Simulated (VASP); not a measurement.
# Si (I4_1/amd) in VASP: further runs, part 2 of 2

VASP 6.6.1. The steps go on from the part before.

**3. Single point, LDA (biaxial strain +1%)**

The input, INCAR:

```
SYSTEM = Si
PREC = Accurate ; ENCUT = 520
EDIFF = 1E-6 ; ISMEAR = 0
SIGMA = 0.01 ; LREAL = .FALSE.
LASPH = .TRUE. ; NELM = 60
ALGO = Normal ; ISIF = 2
LWAVE = .FALSE. ; LCHARG = .TRUE.
GGA = CA ; LELF = .TRUE.
LVHAR = .TRUE. ; NBANDS = 11
LUSENCCL = .FALSE.
```

The input, KPOINTS:

```
regular mesh
0
G
  6 6 6
  0 0 0
```

The input, POSCAR:

```
Si
1.0
    0.0000000000      2.7406956000      2.6929734238
    2.7406956000      0.0000000000      2.6929734238
    2.7406956000      2.7406956000      0.0000000000
Si
2
Direct
    0.2500000000      0.2500000000      0.2500000000
    0.0000000000      0.0000000000      0.0000000000
```

Potentials or basis: VASP PAW LDA potentials, release 64 (Si).

Run with:

```bash
$ cat potpaw_LDA.64/Si/POTCAR > POTCAR
$ mpirun -np 1 vasp_std > vasp.out
```

OUTCAR:

```text
SYSTEM = Si
   PREC = Accurate
   ENCUT = 520
   EDIFF = 1E-6
   ISMEAR = 0
   LREAL = .FALSE.
   LASPH = .TRUE.
   NELM = 60
   ISIF = 2
   GGA = CA

 ion  position               nearest neighbor table
   1  0.250  0.250  0.250-   2 2.36   2 2.36   2 2.36   2 2.36
   2  0.000  0.000  0.000-   1 2.36   1 2.36   1 2.36   1 2.36

  LATTYP: Found a body centered tetragonal cell.
 ALAT       =     3.8759288879
 C/A-ratio  =     1.3895886647

  Lattice vectors:

 A1 = (   0.0000000000,  -2.7406956000,  -2.6929734238)
 A2 = (   0.0000000000,   2.7406956000,  -2.6929734238)
 A3 = (   2.7406956000,   0.0000000000,   2.6929734238)

Analysis of symmetry for initial positions (statically):
=====================================================================
 Subroutine PRICEL returns:
 Original cell was already a primitive cell.

 Routine SETGRP: Setting up the symmetry group for a
 body centered tetragonal supercell.

 Subroutine GETGRP returns: Found 16 space group operations
 (whereof  8 operations were pure point group operations)
 out of a pool of 16 trial point group operations.

The static configuration has the point symmetry D_2d.
 The point group associated with its full space group is D_4h.

Analysis of symmetry for dynamics (positions and initial velocities):
=====================================================================
 Subroutine PRICEL returns:
 Original cell was already a primitive cell.

 Routine SETGRP: Setting up the symmetry group for a
 body centered tetragonal supercell.

 Subroutine GETGRP returns: Found 16 space group operations
 (whereof  8 operations were pure point group operations)
 out of a pool of 16 trial point group operations.

The dynamic configuration has the point symmetry D_2d.
 The point group associated with its full space group is D_4h.

 Subroutine INISYM returns: Found 16 space group operations
 (whereof  8 operations are pure point group operations),
 and found     1 'primitive' translations

[... 115 lines left out ...]
  volume/ion in A,a.u.               =      20.23       136.51
  Fermi-wavevector in a.u.,A,eV,Ry     =   0.953770  1.802364 12.376907  0.909677
  Thomas-Fermi vector in A             =   2.082455
   LORBIT       =      0    0 simple, 1 ext, 2 COOP (PROOUT), +10 PAW based schemes
   GGA     = CA    functional components
   LHFCALC =     F    Hartree Fock is set to
   AEXX    =    0.0000 exact exchange contribution
   IVDW    =     0    specifies the selected vdW correction
   LEPSILON=     F    determine dielectric tensor
   LRPA    =     F    only Hartree local field effects (RPA)
 non-spin polarized calculation
 Gauss-broadening in eV      SIGMA  =   0.01
  energy-cutoff  :      520.00
  volume of cell :       40.46
 maximum number of plane-waves:      1103
 NGX is ok and might be reduce to    30
   NGX = 15   NGY = 15   NGZ = 15

 number of electron       8.0000001 magnetization

 Free energy of the ion-electron system (eV)
  ---------------------------------------------------
  ext. energy  EPLUGINS =         0.00000000
  ---------------------------------------------------
  free energy    TOTEN  =       -11.88408955 eV

  energy without entropy =      -11.88408955  energy(sigma->0) =      -11.88408955

 E-fermi :   5.8638     XC(G=0):  -9.5644

 val. band max:        5.7540164742   @ k =   0.0000   0.0000   0.0000
 cond. band min:       6.1997756039   @ k =   0.5000   0.5000   0.0000
 fundamental gap:      0.4457591298
 Fermi energy:         5.8637916775

 k-point     1 :       0.0000    0.0000    0.0000
  band No.  band energies     occupation
      1      -6.2154      2.00000
      2       5.6345      2.00000
      3       5.6345      2.00000
      4       5.7540      2.00000
      5       8.1487      0.00000
      6       8.2123      0.00000
      7       8.2123      0.00000
      8       8.7615      0.00000
      9      13.2344      0.00000
     10      13.3018      0.00000
     11      13.5458      0.00000
[... 309 lines left out ...]
 k-point    24 :       0.5000    0.0000    0.3333
  band No.  band energies     occupation
      1      -3.1959      2.00000
      2      -0.8953      2.00000
      3       2.0665      2.00000
      4       3.1859      2.00000
      5       6.6925      0.00000
      6       8.3601      0.00000
      7      12.8269      0.00000
      8      13.1903      0.00000
      9      15.9433      0.00000
     10      16.3858      0.00000
     11      17.8081      0.00000

 [... further k-points ...]
[... 5 lines left out ...]
  --------------------------------------------------------------------------------------
  -------------------------------------------------------------------------------------
  Total       -0.7205671     -0.7205671     -0.3057670      0.0000000      0.0000000      0.0000000
  in kB      -28.5365424    -28.5365424    -12.1092573      0.0000000      0.0000000      0.0000000
  external PRESSURE =     -23.0607807 kB  Pullay stress =       0.0000000 kB

 VOLUME and BASIS-vectors are now :
 -----------------------------------------------------------------------------
  energy-cutoff  :      520.00
  volume of cell :       40.46
      direct lattice vectors                 reciprocal lattice vectors
     0.000000000  2.740695600  2.692973424    -0.182435437  0.182435437  0.185668375
     2.740695600  0.000000000  2.692973424     0.182435437 -0.182435437  0.185668375
     2.740695600  2.740695600  0.000000000     0.182435437  0.182435437 -0.185668375

 POSITION                                       TOTAL-FORCE (eV/Angst)
 -----------------------------------------------------------------------------------
      1.37035      1.37035      1.34649         0.000000      0.000000     -0.000000
      0.00000      0.00000      0.00000         0.000000     -0.000000      0.000000
 -----------------------------------------------------------------------------------
    total drift:                               -0.000000     -0.000000     -0.000000

  FREE ENERGIE OF THE ION-ELECTRON SYSTEM (eV)
  ---------------------------------------------------
  free  energy   TOTEN  =       -11.8840895517 eV

  energy  without entropy=      -11.8840895517  energy(sigma->0) =      -11.88408955
```

stdout:

```text
[vt-gpu-og-0:07200] opal_ifinit: socket() failed with errno=97
 Offloading initialized ...    1 GPUs detected
 POSCAR found type information on POSCAR Si
 POSCAR found :  1 types and       2 ions
 scaLAPACK will be used selectively (only on CPU)
 LDA part: xc-table for (Slater(with rela. corr.)+CA(PZ))
 , standard interpolation
 POSCAR, INCAR and KPOINTS ok, starting setup
 FFT: planning ... GRIDC
 FFT: planning ... GRID_SOFT
 FFT: planning ... GRID
 WAVECAR not read
 entering main loop
```

Wall time 33 s (1 × NVIDIA H100 80GB with 1 thread of Intel Xeon Platinum 8481C at 2.70GHz (Sapphire Rapids), shared host); peak memory 1.1 GiB.

Results:

```yaml
Free_energy: -11.8841 eV
Pressure: -2.3 GPa
Band_gap_on_the_k_mesh: 0.45 eV, indirect (least direct gap 2.39 eV)
```

Levels at points of the mesh, in eV from the valence-band top:
| k point | band 1 | band 2 | band 3 | band 4 | band 5 | band 6 | band 7 | band 8 | band 9 |
| --- | --- | --- | --- | --- | --- | --- | --- | --- | --- |
| (0.00, 0.00, 0.00) | -11.97 | -0.12 | -0.12 | 0.00 | 2.39 | 2.46 | 2.46 | 3.01 | 7.48 |
| (0.50, 0.00, 0.00) | -9.66 | -7.03 | -1.35 | -1.19 | 1.30 | 3.14 | 3.29 | 7.42 | 10.31 |
| (0.50, 0.50, 0.00) | -7.79 | -7.79 | -3.00 | -3.00 | 0.45 | 0.45 | 9.79 | 9.79 | 10.85 |
| (0.50, 0.00, 0.50) | -7.90 | -7.90 | -2.86 | -2.86 | 0.58 | 0.58 | 9.77 | 9.77 | 10.83 |

Caveat: the cell differs from its parent crystal (biaxial strain +1%). A k mesh can miss the band edges.
